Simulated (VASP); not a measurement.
# GaW2 (I4/mcm) in VASP: single point with r2SCAN

Aim: the single point of GaW2 with r2SCAN.

Program: VASP 6.6.1. These are calculated values, not measurements. Logs are shortened: lines on timing, memory, paths and dates and some standing lists are left out, and cuts for length are marked.

**1. The cell of the first run**

The structure is tetragonal, space group I4/mcm (No. 140). The conventional cell has a = 6.064 Å, b = 6.064 Å, c = 4.966 Å, α = 90.00°, β = 90.00°, γ = 90.00°. Within 3.3 Å of Ga (site symmetry 422) lie 2 Ga at 2.48 Å and 8 W at 2.61 Å. Within 3.4 Å of W (site symmetry m2m) lie 4 Ga at 2.61 Å and 11 W at 2.63 to 3.25 Å.

**2. Single point, r2SCAN**

POSCAR reads:

```
GaW2
1.0
   -3.0321344640      3.0321344640      2.4830696686
    3.0321344640     -3.0321344640      2.4830696686
    3.0321344640      3.0321344640     -2.4830696686
Ga W
2 4
Direct
    0.2500000000      0.2500000000      0.0000000000
    0.7500000000      0.7500000000      0.0000000000
    0.6535189315      0.1535189315      0.8070378629
    0.1535189315      0.3464810685      0.5000000000
    0.3464810685      0.8464810685      0.1929621371
    0.8464810685      0.6535189315      0.5000000000
```

INCAR.step1 reads:

```
PREC     = Accurate       # precision mode
ENCUT    = 520            # plane-wave cutoff, eV
ISMEAR   = 0              # smearing method
SIGMA    = 0.1            # smearing width, eV
LREAL    = False          # projectors in reciprocal space
LASPH    = True           # aspherical terms in the spheres
NELM     = 100            # most SCF steps
NBANDS   = 50             # bands
GGA      = PE             # functional
ALGO     = Normal         # electronic algorithm
EDIFF    = 1E-4           # SCF threshold, eV
LWAVE    = True           # write WAVECAR
LCHARG   = False          # write CHGCAR
```

INCAR.step2 reads:

```
PREC     = Accurate       # precision mode
ENCUT    = 520            # plane-wave cutoff, eV
EDIFF    = 1E-7           # SCF threshold, eV
ISMEAR   = 0              # smearing method
SIGMA    = 0.1            # smearing width, eV
LREAL    = False          # projectors in reciprocal space
LASPH    = True           # aspherical terms in the spheres
NELM     = 100            # most SCF steps
ALGO     = Normal         # electronic algorithm
ISIF     = 2              # what is computed and relaxed
LWAVE    = False          # write WAVECAR
LCHARG   = False          # write CHGCAR
METAGGA  = R2SCAN         # meta-GGA
LMIXTAU  = True         
NBANDS   = 50             # bands
ISTART   = 1
```

KPOINTS reads:

```
Automatic mesh
0
Gamma
  6 6 6
```

Potentials or basis: VASP PAW PBE potentials, release 64 (Ga_d, W_sv).

On the command line:

```console
$ cat potpaw_PBE.64/Ga_d/POTCAR potpaw_PBE.64/W_sv/POTCAR > POTCAR
$ cp INCAR.step1 INCAR
$ mpirun -np 1 vasp_std > vasp.out
$ cp INCAR.step2 INCAR
$ mpirun -np 1 vasp_std > vasp.out
```

OUTCAR:

```text
PREC = Accurate
   ENCUT = 520
   EDIFF = 1E-7
   ISMEAR = 0
   LREAL = False
   LASPH = True
   NELM = 100
   ISIF = 2
   METAGGA = R2SCAN
   ISTART = 1

 ion  position               nearest neighbor table
   1  0.250  0.250  0.000-   2 2.48   2 2.48   4 2.61   4 2.61   6 2.61   6 2.61   3 2.61   5 2.61
                             3 2.61   5 2.61
   2  0.750  0.750  0.000-   1 2.48   1 2.48   6 2.61   6 2.61   4 2.61   4 2.61   5 2.61   3 2.61
                             5 2.61   3 2.61
   3  0.654  0.154  0.807-   1 2.61   2 2.61   1 2.61   2 2.61   5 2.63   5 2.98   5 2.98   6 3.10
                             4 3.10   4 3.10   6 3.10   6 3.25   4 3.25   4 3.25   6 3.25
   4  0.154  0.346  0.500-   2 2.61   1 2.61   1 2.61   2 2.61   6 2.63   6 2.98   6 2.98   5 3.10
                             3 3.10   3 3.10   5 3.10   3 3.25   5 3.25   3 3.25   5 3.25
   5  0.346  0.846  0.193-   1 2.61   2 2.61   1 2.61   2 2.61   3 2.63   3 2.98   3 2.98   6 3.10
                             4 3.10   6 3.10   4 3.10   6 3.25   4 3.25   6 3.25   4 3.25
   6  0.846  0.654  0.500-   1 2.61   2 2.61   2 2.61   1 2.61   4 2.63   4 2.98   4 2.98   5 3.10
                             3 3.10   3 3.10   5 3.10   3 3.25   5 3.25   5 3.25   3 3.25

  LATTYP: Found a body centered tetragonal cell.
 ALAT       =     6.0642689280
 C/A-ratio  =     0.8189180586

  Lattice vectors:

 A1 = (  -3.0321344640,   3.0321344640,   2.4830696686)
 A2 = (   3.0321344640,  -3.0321344640,   2.4830696686)
 A3 = (   3.0321344640,   3.0321344640,  -2.4830696686)

Analysis of symmetry for initial positions (statically):
=====================================================================
 Subroutine PRICEL returns:
 Original cell was already a primitive cell.

 Routine SETGRP: Setting up the symmetry group for a
 body centered tetragonal supercell.

 Subroutine GETGRP returns: Found 16 space group operations
 (whereof  8 operations were pure point group operations)
 out of a pool of 16 trial point group operations.

The static configuration has the point symmetry C_4h.
 The point group associated with its full space group is D_4h.

Analysis of symmetry for dynamics (positions and initial velocities):
=====================================================================
 Subroutine PRICEL returns:
 Original cell was already a primitive cell.

 Routine SETGRP: Setting up the symmetry group for a
 body centered tetragonal supercell.

 Subroutine GETGRP returns: Found 16 space group operations
 (whereof  8 operations were pure point group operations)
 out of a pool of 16 trial point group operations.

The dynamic configuration has the point symmetry C_4h.
[... 114 lines left out ...]
   ISIF   =      2    stress and relaxation
   ISYM   =      2    0-nonsym 1-usesym 2-fastsym
   POTIM  = 0.5000    time-step for ionic-motion
   TEBEG  =    0.0;   TEEND  =   0.0 temperature during run
   PSTRESS=    0.0 pullay stress
   NELECT =      82.0000    total number of electrons
   NUPDOWN=      -1.0000    fix difference up-down
   EMIN   =  10.00;   EMAX   =-10.00  energy-range for DOS
   EFERMI =   0.00;   METHOD = LEGACY
   ISMEAR =     0;   SIGMA  =   0.10  broadening in eV -4-tet -1-fermi 0-gaus
   EFERMI_NEDOS =   21; number of points for ismear=-14 and -15
   IALGO  =     38    algorithm
   IMIX   =      4    mixing-type and parameters
     AMIX     =   0.40;   BMIX     =  1.00
     AMIX_MAG =   1.60;   BMIX_MAG =  1.00
  volume/ion in A,a.u.               =      15.22       102.70
  Fermi-wavevector in a.u.,A,eV,Ry     =   1.579420  2.984670 33.940633  2.494566
  Thomas-Fermi vector in A             =   2.679802
   LORBIT       =      0    0 simple, 1 ext, 2 COOP (PROOUT), +10 PAW based schemes
   METAGGA = R2SCAN    functional components
   LHFCALC =     F    Hartree Fock is set to
   AEXX    =    0.0000 exact exchange contribution
   IVDW    =     0    specifies the selected vdW correction
   LEPSILON=     F    determine dielectric tensor
   LRPA    =     F    only Hartree local field effects (RPA)
 non-spin polarized calculation
 Gauss-broadening in eV      SIGMA  =   0.10
  energy-cutoff  :      520.00
  volume of cell :       91.32
 maximum number of plane-waves:      2477
 NGX is ok and might be reduce to    40
   NGX = 19   NGY = 19   NGZ = 19

 number of electron      82.0000014 magnetization

 Free energy of the ion-electron system (eV)
  ---------------------------------------------------
  ext. energy  EPLUGINS =         0.00000000
  ---------------------------------------------------
  free energy    TOTEN  =      -226.81718051 eV

  energy without entropy =     -226.80494437  energy(sigma->0) =     -226.81106244

 E-fermi :  10.2136     XC(G=0): -14.6745

 val. band max:       10.2129451303   @ k =  -0.3333   0.3333   0.1667
 cond. band min:      10.2735020773   @ k =   0.3333   0.3333   0.1667
 fundamental gap:      0.0605569470
 Fermi energy:        10.2135995587

 k-point     1 :       0.0000    0.0000    0.0000
  band No.  band energies     occupation
      1     -65.8315      2.00000
      2     -65.7919      2.00000
      3     -65.7376      2.00000
      4     -65.7376      2.00000
      5     -29.5947      2.00000
      6     -29.5682      2.00000
[... 1261 lines left out ...]
     49      13.5868      0.00000
     50      13.9492      0.00000

 [... further k-points ...]

------------------------ aborting loop because EDIFF is reached ----------------------------------------

  FORCE on cell =-STRESS in cart. coord.  units (eV):
  Direction    XX          YY          ZZ          XY          YZ          ZX
  --------------------------------------------------------------------------------------
  -------------------------------------------------------------------------------------
  Total        0.3105204      0.3105204      0.4258229      0.0000000      0.0000000      0.0000000
  in kB        5.4482239      5.4482239      7.4712590      0.0000000      0.0000000      0.0000000
  external PRESSURE =       6.1225689 kB  Pullay stress =       0.0000000 kB

 VOLUME and BASIS-vectors are now :
 -----------------------------------------------------------------------------
  energy-cutoff  :      520.00
  volume of cell :       91.32
      direct lattice vectors                 reciprocal lattice vectors
    -3.032134464  3.032134464  2.483069669     0.000000000  0.164900339  0.201363661
     3.032134464 -3.032134464  2.483069669     0.164900339  0.000000000  0.201363661
     3.032134464  3.032134464 -2.483069669     0.164900339  0.164900339  0.000000000

 POSITION                                       TOTAL-FORCE (eV/Angst)
 -----------------------------------------------------------------------------------
      0.00000      0.00000      1.24153         0.000000     -0.000000     -0.000000
      0.00000      0.00000      3.72460         0.000000      0.000000     -0.000000
      0.93098      3.96311      0.00000         0.023100      0.023100     -0.000000
      2.10115      0.93098      0.00000        -0.023100      0.023100     -0.000000
      2.10115     -0.93098      2.48307        -0.023100     -0.023100      0.000000
      0.93098      2.10115      2.48307         0.023100     -0.023100     -0.000000
 -----------------------------------------------------------------------------------
    total drift:                                0.000000     -0.000000     -0.000000

  FREE ENERGIE OF THE ION-ELECTRON SYSTEM (eV)
  ---------------------------------------------------
  free  energy   TOTEN  =      -226.8171805116 eV

  energy  without entropy=     -226.8049443703  energy(sigma->0) =     -226.81106244
```

OSZICAR.step1:

```text
N       E                     dE             d eps       ncg     rms          rms(c)
DAV:   1     0.103966687783E+04    0.10397E+04   -0.43399E+04  3304   0.259E+03
DAV:   2     0.544987507249E+02   -0.98517E+03   -0.96062E+03  3032   0.715E+02
DAV:   3    -0.537314310494E+02   -0.10823E+03   -0.10309E+03  3494   0.198E+02
DAV:   4    -0.590874118614E+02   -0.53560E+01   -0.52148E+01  3806   0.421E+01
DAV:   5    -0.592687407039E+02   -0.18133E+00   -0.18034E+00  3896   0.665E+00    0.378E+01
DAV:   6    -0.564708184207E+02    0.27979E+01   -0.63528E+00  3482   0.134E+01    0.129E+01
DAV:   7    -0.560119462640E+02    0.45887E+00   -0.17131E+00  3912   0.797E+00    0.131E+00
DAV:   8    -0.559875647416E+02    0.24382E-01   -0.73038E-02  3396   0.165E+00    0.506E-01
DAV:   9    -0.559833835840E+02    0.41812E-02   -0.86028E-03  3962   0.625E-01    0.174E-01
DAV:  10    -0.559833694407E+02    0.14143E-04   -0.77669E-04  2884   0.170E-01
   1 F= -.55983369E+02 E0= -.55976290E+02  d E =-.141583E-01
```

Run time: 9.1 min. Hardware: 1 thread of Oxide Virtual Turin-like, shared host; peak memory 0.29 GiB.

Results:

- Free energy: -226.8172 eV
- Pressure: 0.6 GPa
- Largest force: 0.033 eV/Å
- Band gap on the k mesh: zero (bands 41 and 42 overlap by 1.02 eV)

Forces in eV/Å, atoms in the order of the input:
```
Ga   0.000  0.000  0.000
Ga   0.000  0.000  0.000
W    0.023  0.023  0.000
W   -0.023  0.023  0.000
W   -0.023 -0.023  0.000
W    0.023 -0.023  0.000
```

Caveat: the PAW data sets were made with another functional, which shifts forces and pressure a little; spin-orbit coupling is left out, which moves the levels of the heavy elements.

The gap in the log of VASP goes by the Fermi energy; the results here count the filled bands.